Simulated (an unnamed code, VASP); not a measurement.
## ZnBr2: VASP beside the unnamed code

Wanted: the spread between two codes on one cell, functional and k mesh. The cell is taken from a series of VASP runs on this material, whose earlier steps may have relaxed, scaled or displaced it; both programs get it as it stands.

Main program and level: unnamed code; plane waves, with VASP 6.6.1 beside it; single point at PBEsol, single point at PBEsol, spin-orbit coupling and band structure at PBEsol.

## Step 1: The structure

Symmetry: C2/m, No. 12, monoclinic system. The conventional cell has a = 6.321 Å, b = 4.281 Å, c = 7.066 Å, α = 90.00°, β = 100.11°, γ = 90.00°. Nearest to Zn lie 6 Br at 2.42 to 2.83 Å. Nearest to Br lie 3 Zn at 2.42 to 2.83 Å. Farther neighbours and most contacts between anions are not listed.

## Step 2: unnamed code: single point, PBEsol

The unnamed code runs on its default PAW (the set named soft_2) files.

A single point gives forces, pressure and levels at one fixed geometry, so differences don't come from the geometry; what else differs is listed under the comparison.

Contents of input.yaml:

```yaml
crystal:
  lattice:
    - [3.16047, -2.140532, 0.0]
    - [3.16047, 2.140532, 0.0]
    - [-1.24067, 0.0, 6.955843]
  atoms:
    - { symbol: Zn, position: [0.0, 0.0, 0.0] }
    - { symbol: Br, position: [0.2703384834, 0.2703384834, 0.7969717345] }
    - { symbol: Br, position: [0.7296615166, 0.7296615166, 0.2030282655] }
hamiltonian:
  xc: pbesol
  pseudopotentials: { kind: paw }
kpoints:
  mp_grid: { grid: [8, 8, 4] }
scf:
  occupations: { method: gaussian, width: 0.02 }
  n_extra_bands: 4
output:
  forces: true
  stress: true
  eigenvalues: true
```

Command:

```bash
> dft run input.yaml --threads 2 --pin off --max-ram 4608MiB --backend cpu --events-out ev --progress --plain --runs-dir out
```

Numbers of over 12 decimals in the logs are rounded to 6 here.

The program printed:

```text
scf.n_extra_bands = 4 over 13 filled bands (N_el = 26.0): the run solves 17 bands
Engine: dft, aarch64-unknown-linux-gnu
Pseudopotentials: kind: paw
Pseudopotential: Zn, paw, valence charge 12, recommended cutoff 420 eV (normal), Zn.paw
Pseudopotential: Br, paw, valence charge 7, recommended cutoff 420 eV (normal), Br.paw
Functional definition: PBEsol
  exchange = pbesol_x
  correlation = pbesol_c
Crystal: 3 atoms, lattice volume = 94.114 Å³
Basis set: ecut = 420 eV, 1853 PW (Γ), exchange–correlation on 54×54×96 points (8 copies of the dense FFT grid, shifted against one another)
Bands: 17, of which v1, the nominal top of the filled ones, is band 13 counted from 1 (12 counted from 0)
Symmetry: 4 space group operations
Space group: C2/m (ITA 12), of the structure as read, at distance tolerance 4.5e-5 Å
k-points: 78 of 256
Non-local potential: Zn, projectors of the file, l = 0: 2, l = 1: 2, l = 2: 3, l = 3: 1
Non-local potential: Br, projectors of the file, l = 0: 2, l = 1: 2, l = 2: 2
PAW form: soft (Blöchl's): semilocal exchange-correlation on the pseudo side does not see the compensation charge
PAW frozen core: Zn, regenerated for the run's functional, and the local potential with it (the file was generated under x = pbe(κ = 0.804, μ = 0.219515), c = pbe(β = 0.066725))
PAW frozen core: Br, regenerated for the run's functional, and the local potential with it (the file was generated under x = pbe(κ = 0.804, μ = 0.219515), c = pbe(β = 0.066725))
PAW one-centre angular grid: Zn, 590 points (default); XC on 64 Gauss nodes
PAW one-centre angular grid: Br, 110 points (default); XC on 64 Gauss nodes
Initial density: superposition of atomic densities (neutral atoms: chi_scale 0, normalization atom), corrected by the library's trained network
Initial wavefunctions: pseudopotential atomic-orbital guess
Functional: x = pbesol(κ = 0.804, μ = 0.123457), c = pbesol(β = 0.046)
SCF iter   1: F=—  HF=-8756.128637 eV  |F-HF|=—  |Δ(HF+E_count)|=         —  Δρ=3.06e-3  dr2=8.68e-3  ethr=1.77e-3  ⟨swp⟩=6.4  Hψ=7677  notcnv=0
preconditioner: auto → Resta (q_TF=auto, 2.202 Å⁻¹)  ε∞=3.9  [insulator: Δε(μ)=3.064 eV  Ē_g=11.368 eV  σ=0.020 eV  W_gap=1.00  n_scr=20 (ndim 8)  ℏωp=19.5 eV  f_vac=0.198  D(μ)=0.00/eV (n_scr^D=0)  ε∞_Penn≈3.9]
SCF iter   2: F=—  HF=-8756.126909 eV  |F-HF|=—  |Δ(HF+E_count)|=   1.73e-3  Δρ=1.12e-3  dr2=2.03e-3  ethr=3.34e-5  ⟨swp⟩=2.3  Hψ=3336  notcnv=0
SCF iter   3: F=—  HF=-8756.126677 eV  |F-HF|=—  |Δ(HF+E_count)|=   2.32e-4  Δρ=9.30e-4  dr2=5.11e-4  ethr=7.79e-6  ⟨swp⟩=2.0  Hψ=2491  notcnv=0
SCF iter   4: F=—  HF=-8756.126548 eV  |F-HF|=—  |Δ(HF+E_count)|=   1.29e-4  Δρ=2.07e-4  dr2=3.26e-5  ethr=1.97e-6  ⟨swp⟩=2.8  Hψ=2416  notcnv=0
SCF iter   5: F=—  HF=-8756.126567 eV  |F-HF|=—  |Δ(HF+E_count)|=   1.83e-5  Δρ=5.86e-5  dr2=6.56e-6  ethr=1.25e-7  ⟨swp⟩=2.5  Hψ=2263  notcnv=0
SCF iter   6: F=—  HF=-8756.126567 eV  |F-HF|=—  |Δ(HF+E_count)|=   2.03e-7  Δρ=1.96e-5  dr2=3.07e-7  ethr=2.52e-8  ⟨swp⟩=2.7  Hψ=2183  notcnv=0
SCF iter   7: F=-8756.126567 eV  HF=-8756.126567 eV  |F-HF|=1.52e-8  |Δ(HF+E_count)|=   4.65e-7  Δρ=2.84e-6  dr2=9.83e-9  ethr=3.85e-10  ⟨swp⟩=6.0  Hψ=6906  notcnv=0
SCF 1 converged in 7 iterations: F = -8756.126567 eV  dr2 = 9.83e-9
  greatest PAW one-centre occupation: 0.989 electrons in one spin orbital (limit 2), on the Zn atom at site 0 (counted from 0), in its partial waves of l = 2
SCF converged after 7 iterations
Free energy (F): -8756.126567 eV
Harris-Foulkes:  -8756.126567 eV  (|F-HF|=1.52e-8)
Internal energy: -8756.126567 eV  (E = F + TS)
E sigma→0 (E₀):  -8756.126567 eV
Fermi energy:    2.937436 eV
--- Per-component energies (eV) ---
  E_band       = -90.832822
  E_kinetic    = 395.860262
  E_local      = -3224.708263  (includes V_loc(G=0)·N_el)
  E_nonlocal   = 760.245359
  E_hartree    = 1330.530261
  E_xc         = -656.295431
  E_vxc        = -257.067752  (∫ρ·V_xc dr)
  E_paw        = -6200.613564  (= ΣΔE_a)
  E_vpaw       = -426.224472  (= ΣTr[D̂ρ^β])
  E_aug_tail   = -0.000365  (compensation charges beyond the density's cutoff)
  E_ewald      = -1162.126722
  E_core_change = 0.981896  (= ΣΔE_core)
  E_smearing   = -0.000000  (= −TS)
  E_closure    = -0.000000  (closes the sum)
  Σ components = -8756.126567   (vs F -8756.126567, Δ=0.00e0)
--- Forces (eV/Å), atoms counted from 1 ---
  atom   1  Zn     0.00000000     0.00000000     0.00000000
  atom   2  Br    -0.02171845     0.00000000     0.02194157
  atom   3  Br     0.02171845     0.00000000    -0.02194157
  max |Σ_I F_I| component: 3.47e-18 eV/Å
--- Stress (GPa, compression-positive) ---
       -1.667116       0.000000       0.100470
        0.000000      -2.962286       0.000000
        0.100470       0.000000      -0.227616
  P = ⅓ Tr σ = -1.6190 GPa (-16.190 kbar)
--- Band table (eV; the first three rows and the last of 78) ---
  k-point 0: bands = [... 9 lower, 0.8854, 1.0713, 1.2270, 1.2931, 4.4838, 6.3654, 7.8133, 9.6287]
  k-point 1: bands = [... 9 lower, 0.8981, 1.0559, 1.1330, 1.2552, 4.7855, 6.3821, 7.8274, 9.3072]
  k-point 2: bands = [... 9 lower, 0.9139, 1.0374, 1.0421, 1.2541, 5.0916, 6.3917, 7.8417, 9.0293]
  k-point 77: bands = [... 9 lower, -0.7450, -0.0132, 0.7434, 0.9264, 4.8748, 7.3168, 9.3729, 9.5163]
```

Run time: 3.3 s. Hardware: 2 threads of Arm Neoverse V2, shared host; peak memory 0.4 GiB; 6.4 s of CPU time.

The run ends at a pressure of -1.62 GPa, with forces up to 0.031 eV/Å.

## Step 3: VASP: single point, PBEsol

The same cell, functional, mesh and smearing now go to VASP, with its own data sets and cutoff.

Lines of VASP's logs that name or quote its potential files are left out.

Contents of INCAR:

```
SYSTEM = ZnBr2
PREC = Accurate
ENCUT = 400
EDIFF = 1E-08
NELM = 100
ISMEAR = 0
SIGMA = 0.02
LREAL = .FALSE.
ALGO = Normal
GGA = PS
NBANDS = 19
LORBIT = 11
LWAVE = .FALSE.
LCHARG = .FALSE.
KPAR = 4
```

Contents of POSCAR:

```
ZnBr2
1.0
    3.1604700000     -2.1405320000      0.0000000000
    3.1604700000      2.1405320000      0.0000000000
   -1.2406700000      0.0000000000      6.9558430000
Zn Br
1 2
Direct
    0.0000000000      0.0000000000      0.0000000000
    0.2703384834      0.2703384834      0.7969717345
    0.7296615166      0.7296615166      0.2030282655
```

Contents of KPOINTS:

```
Automatic mesh
0
Gamma
8 8 4
0 0 0
```

Contents of KPOINTS_OPT:

```
points round the band edges
26
Reciprocal
  0.5000000000   0.0000000000   0.5000000000 1
  0.0000000000   0.0000000000   0.0000000000 1
  0.4959759646  -0.0040240354   0.5015796701 1
  0.5040240354   0.0040240354   0.4984203299 1
  0.5027254100  -0.0027254100   0.5000000000 1
  0.4972745900   0.0027254100   0.5000000000 1
  0.5000000000   0.0000000000   0.4911435456 1
  0.5000000000   0.0000000000   0.5088564544 1
  0.4849098673  -0.0150901327   0.5059237629 1
  0.5150901327   0.0150901327   0.4940762371 1
  0.5102202875  -0.0102202875   0.5000000000 1
  0.4897797125   0.0102202875   0.5000000000 1
  0.5000000000   0.0000000000   0.4667882961 1
  0.5000000000   0.0000000000   0.5332117039 1
 -0.0040240354  -0.0040240354   0.0015796701 1
  0.0040240354   0.0040240354  -0.0015796701 1
  0.0027254100  -0.0027254100   0.0000000000 1
 -0.0027254100   0.0027254100   0.0000000000 1
  0.0000000000   0.0000000000  -0.0088564544 1
  0.0000000000   0.0000000000   0.0088564544 1
 -0.0150901327  -0.0150901327   0.0059237629 1
  0.0150901327   0.0150901327  -0.0059237629 1
  0.0102202875  -0.0102202875   0.0000000000 1
 -0.0102202875   0.0102202875   0.0000000000 1
  0.0000000000   0.0000000000  -0.0332117039 1
  0.0000000000   0.0000000000   0.0332117039 1
```

The projector-augmented-wave data sets are Zn and Br (PBE family, release 64).

Command:

```bash
> mpirun -np 4 vasp_std
```

The program printed:

```text
[banner, memory and clock lines left out]
running    4 mpi-ranks, on    1 nodes
 distrk:  each k-point on    1 cores,    4 groups
 distr:  one band on    1 cores,    1 groups

 POSCAR found type information on POSCAR ZnBr
 POSCAR found :  2 types and       3 ions
|                                                                             |
|               ----> ADVICE to this user running VASP <----                  |
|                                                                             |
|     You enforced a specific xc type in the INCAR file but a different       |
|     [... a line on the potential file left out ...]
|     I HOPE YOU KNOW WHAT YOU ARE DOING!                                     |
|                                                                             |

 LDA part: xc-table for (Slater+PW92), standard interpolation
 POSCAR, INCAR and KPOINTS ok, starting setup
 FFT: planning ... GRIDC
 FFT: planning ... GRID_SOFT
 FFT: planning ... GRID
 WAVECAR not read
 entering main loop
       N       E                     dE             d eps       ncg     rms          rms(c)
DAV:   1     0.159960479352E+03    0.15996E+03   -0.10375E+04  2964   0.110E+03
DAV:   2     0.700660102846E+01   -0.15295E+03   -0.14708E+03  3565   0.253E+02
DAV:   3    -0.774563615325E+01   -0.14752E+02   -0.14701E+02  3445   0.838E+01
DAV:   4    -0.797382889032E+01   -0.22819E+00   -0.22806E+00  3687   0.115E+01
DAV:   5    -0.797556695876E+01   -0.17381E-02   -0.17380E-02  3506   0.924E-01    0.611E+00
DAV:   6    -0.758254169998E+01    0.39303E+00   -0.84423E-01  3397   0.323E+01    0.453E+00
DAV:   7    -0.755121994244E+01    0.31322E-01   -0.37265E-01  3346   0.438E+00    0.159E+00
DAV:   8    -0.754857432027E+01    0.26456E-02   -0.23764E-02  3765   0.207E+00    0.342E-01
DAV:   9    -0.754807396001E+01    0.50036E-03   -0.50799E-03  3589   0.153E+00    0.707E-02
DAV:  10    -0.754807437617E+01   -0.41617E-06   -0.74956E-04  3858   0.421E-01    0.451E-02
DAV:  11    -0.754810694969E+01   -0.32574E-04   -0.11766E-04  3227   0.133E-01    0.170E-02
DAV:  12    -0.754810926911E+01   -0.23194E-05   -0.36246E-05  3608   0.103E-01    0.787E-03
DAV:  13    -0.754810920665E+01    0.62463E-07   -0.48099E-06  3627   0.511E-02    0.256E-03
DAV:  14    -0.754810988238E+01   -0.67573E-06   -0.12843E-06  3191   0.961E-03    0.144E-03
DAV:  15    -0.754810987845E+01    0.39236E-08   -0.26901E-07  3612   0.747E-03    0.508E-04
DAV:  16    -0.754810990033E+01   -0.21877E-07   -0.16586E-08  2712   0.177E-03    0.348E-04
DAV:  17    -0.754810990271E+01   -0.23797E-08   -0.95383E-09  2494   0.208E-03
   1 F= -.75481099E+01 E0= -.75481099E+01  d E =-.702774E-16
 Start KPOINTS_OPT (optional k-point list driver)
k-point batch [1-26\26]
       N       E                     dE             ncg
DAV:   1     0.245968913163E+04   -0.91174E+04      988
DAV:   2    -0.163220814845E+04   -0.40919E+04     1218
DAV:   3    -0.202115605958E+04   -0.38895E+03     1129
DAV:   4    -0.202749098569E+04   -0.63349E+01     1143
DAV:   5    -0.202755177495E+04   -0.60789E-01     1151
DAV:   6    -0.202755276682E+04   -0.99186E-03     1189
DAV:   7    -0.202755279060E+04   -0.23784E-04     1140
DAV:   8    -0.202755279131E+04   -0.70736E-06     1185
DAV:   9    -0.202755279133E+04   -0.21801E-07      964
DAV:  10    -0.202755279133E+04   -0.14722E-08      760
```

Hardware: 4 MPI ranks of Intel Xeon 6975P-C (Granite Rapids), shared host.

From OUTCAR (step 3):

```text
ion  position               nearest neighbor table
   1  0.000  0.000  0.000-   2 2.42   3 2.42   3 2.83   3 2.83   2 2.83   2 2.83
   2  0.270  0.270  0.797-   1 2.42   1 2.83   1 2.83
   3  0.730  0.730  0.203-   1 2.42   1 2.83   1 2.83

  LATTYP: Found a base centered monoclinic cell.
 ALAT       =     6.3209400000
 B/A-ratio  =     0.6772828092
 C/A-ratio  =     1.1178119037
 COS(beta)  =    -0.1755924679

 Subroutine GETGRP returns: Found  4 space group operations
 (whereof  4 operations were pure point group operations)

The static configuration has the point symmetry C_2h.

 Found     78 irreducible k-points:

   k-points           NKPTS =     78   k-points in BZ     NKDIM =     78   number of bands    NBANDS=     19

   dimension x,y,z NGX =    28 NGY =   28 NGZ =   48
   dimension x,y,z NGXF=    56 NGYF=   56 NGZF=   96

   ENCUT  =  400.0 eV  29.40 Ry    5.42 a.u.   6.22  6.22 11.52*2*pi/ulx,y,z

   NELECT =      26.0000    total number of electrons

 k-points in reciprocal lattice and weights: Automatic mesh
   0.00000000  0.00000000  0.00000000       0.004
   0.12500000  0.00000000  0.00000000       0.016
   0.25000000  0.00000000  0.00000000       0.016
   0.37500000  0.00000000  0.00000000       0.016
   0.50000000  0.00000000  0.00000000       0.008
   0.12500000  0.12500000  0.00000000       0.008
   0.25000000  0.12500000  0.00000000       0.016
   0.37500000  0.12500000  0.00000000       0.016
   0.50000000  0.12500000  0.00000000       0.016
[...]
-0.37500000  0.37500000  0.50000000       0.008
   0.50000000  0.50000000  0.50000000       0.004

 average (electrostatic) potential at core
       1 -38.8093       2 -65.3932       3 -65.3932

 E-fermi :  -1.1401

 k-point     1 :       0.0000    0.0000    0.0000
  band No.  band energies     occupation
    ...
      9      -2.1776      2.00000
     10      -1.7505      2.00000
     11      -1.5641      2.00000
     12      -1.4094      2.00000
     13      -1.3407      2.00000
     14       1.8391      0.00000
     15       3.7203      0.00000
     16       5.1651      0.00000
     17       6.9874      0.00000
     18       7.7904      0.00000
    ...

 k-point     2 :       0.1250    0.0000    0.0000
  band No.  band energies     occupation
    ...
      9      -2.5197      2.00000
     10      -2.1134      2.00000
     11      -1.8434      2.00000
     12      -1.4622      2.00000
     13      -1.3086      2.00000
     14       2.3277      0.00000
     15       4.2209      0.00000
     16       5.1365      0.00000
     17       6.9799      0.00000
     18       8.0839      0.00000
    ...

 k-point     3 :       0.2500    0.0000    0.0000
  band No.  band energies     occupation
    ...
      9      -3.3122      2.00000
     10      -2.7470      2.00000
     11      -2.1179      2.00000
     12      -1.4909      2.00000
     13      -1.3221      2.00000
     14       2.8759      0.00000
     15       4.6819      0.00000
     16       5.6979      0.00000
     17       7.3540      0.00000
     18       8.0533      0.00000
    ...

  Total       -0.9690295     -1.8105277     -0.1688458      0.0000000      0.0000000      0.0023090
  in kB      -16.4965985    -30.8221268     -2.8744033      0.0000000      0.0000000      0.0393087
  external PRESSURE =     -16.7310429 kB  Pullay stress =       0.0000000 kB

  energy-cutoff  :      400.00
  volume of cell :       94.11
      direct lattice vectors                 reciprocal lattice vectors
     3.160470000 -2.140532000  0.000000000     0.158204318 -0.233586791  0.028217910
     3.160470000  2.140532000  0.000000000     0.158204318  0.233586791  0.028217910
    -1.240670000  0.000000000  6.955843000     0.000000000  0.000000000  0.143764027

 POSITION                                       TOTAL-FORCE (eV/Angst)
 -----------------------------------------------------------------------------------
      0.00000      0.00000      0.00000        -0.000000      0.000000      0.000000
      0.72001      0.00000      5.54361        -0.001585      0.000000      0.000035
      4.36026      0.00000      1.41223         0.001585      0.000000     -0.000035
 -----------------------------------------------------------------------------------
    total drift:                               -0.000000     -0.000000     -0.000000

  FREE ENERGIE OF THE ION-ELECTRON SYSTEM (eV)
  ---------------------------------------------------
  free  energy   TOTEN  =        -7.5481099027 eV

  energy  without entropy=       -7.5481099027  energy(sigma->0) =       -7.54810990

 total charge
# of ion       s       p       d       tot
------------------------------------------
    1        0.459   0.326   9.811  10.596
    2        1.608   3.210   0.017   4.835
    3        1.608   3.210   0.017   4.835
--------------------------------------------------
tot          3.675   6.746   9.845  20.266

[... 3 further parts left out ...]
```

The run ends at a pressure of -1.67 GPa, with forces up to 0.0016 eV/Å.

## Step 4: Comparison

Known differences besides the potentials themselves: the cutoff is 420 eV in the unnamed code and 400 eV in VASP; the unnamed code makes its cores anew for this functional, VASP keeps those of its PBE data sets; VASP leaves aspherical gradient terms in its spheres out (LASPH is not set), the unnamed code keeps them. Total energies have different zeros and are not compared.

Compared:

| quantity | unnamed code | VASP | difference |
| --- | --- | --- | --- |
| pressure (GPa) | -1.62 | -1.67 | +0.05 |
| gap on the k mesh (eV) | 3.093 | 3.085 | +0.008 |

At this near-relaxed geometry the largest component of a force difference is 22 meV/Å. A gap on the mesh is an upper bound, since the band edges may lie between its points. The unnamed code's pressure holds a Pulay correction of 0.04 GPa; VASP's holds none.

## Step 5: Other set-ups

Further runs change the set-up of one program: the unnamed code's method, potentials or start, or VASP's data sets, cutoff or form of LDA. The table gives the unnamed code less VASP for each quantity, since a change that brings one quantity closer may part another.

| run | r.m.s. force difference (meV/Å) | pressure (GPa) | gap on the k mesh (eV) |
| --- | --- | --- | --- |
| as above | 14 | 0.054 | 0.0081 |
| cores kept as stored | 13 | 0.067 | 0.0063 |
| unnamed code's larger PAW set (cutoff 800 eV) | 14 | 0.054 | 0.013 |
| norm-conserving potentials (cutoff 1143 eV) | 14 | 0.035 | 0.018 |

Wall times of the further runs, in the table's order: the unnamed code 3.2 s, the unnamed code 16 s and the unnamed code 14 s, on 2 threads of Arm Neoverse V2, shared host.

(Part 1 of 2 ends here.)

[Lines on the potential files, build, host, timing and source positions are cut from VASP's logs without a mark.]

[Logs are printed without paths, hosts, clocks, repeated set-up lines and the standing remarks that a program may print on its own settings, such as how far it seeks lower states.]

[Hosts, paths, dates, database ids (printed as entryN), source tags and the programs' standing remarks are cut or masked in the printed files.]
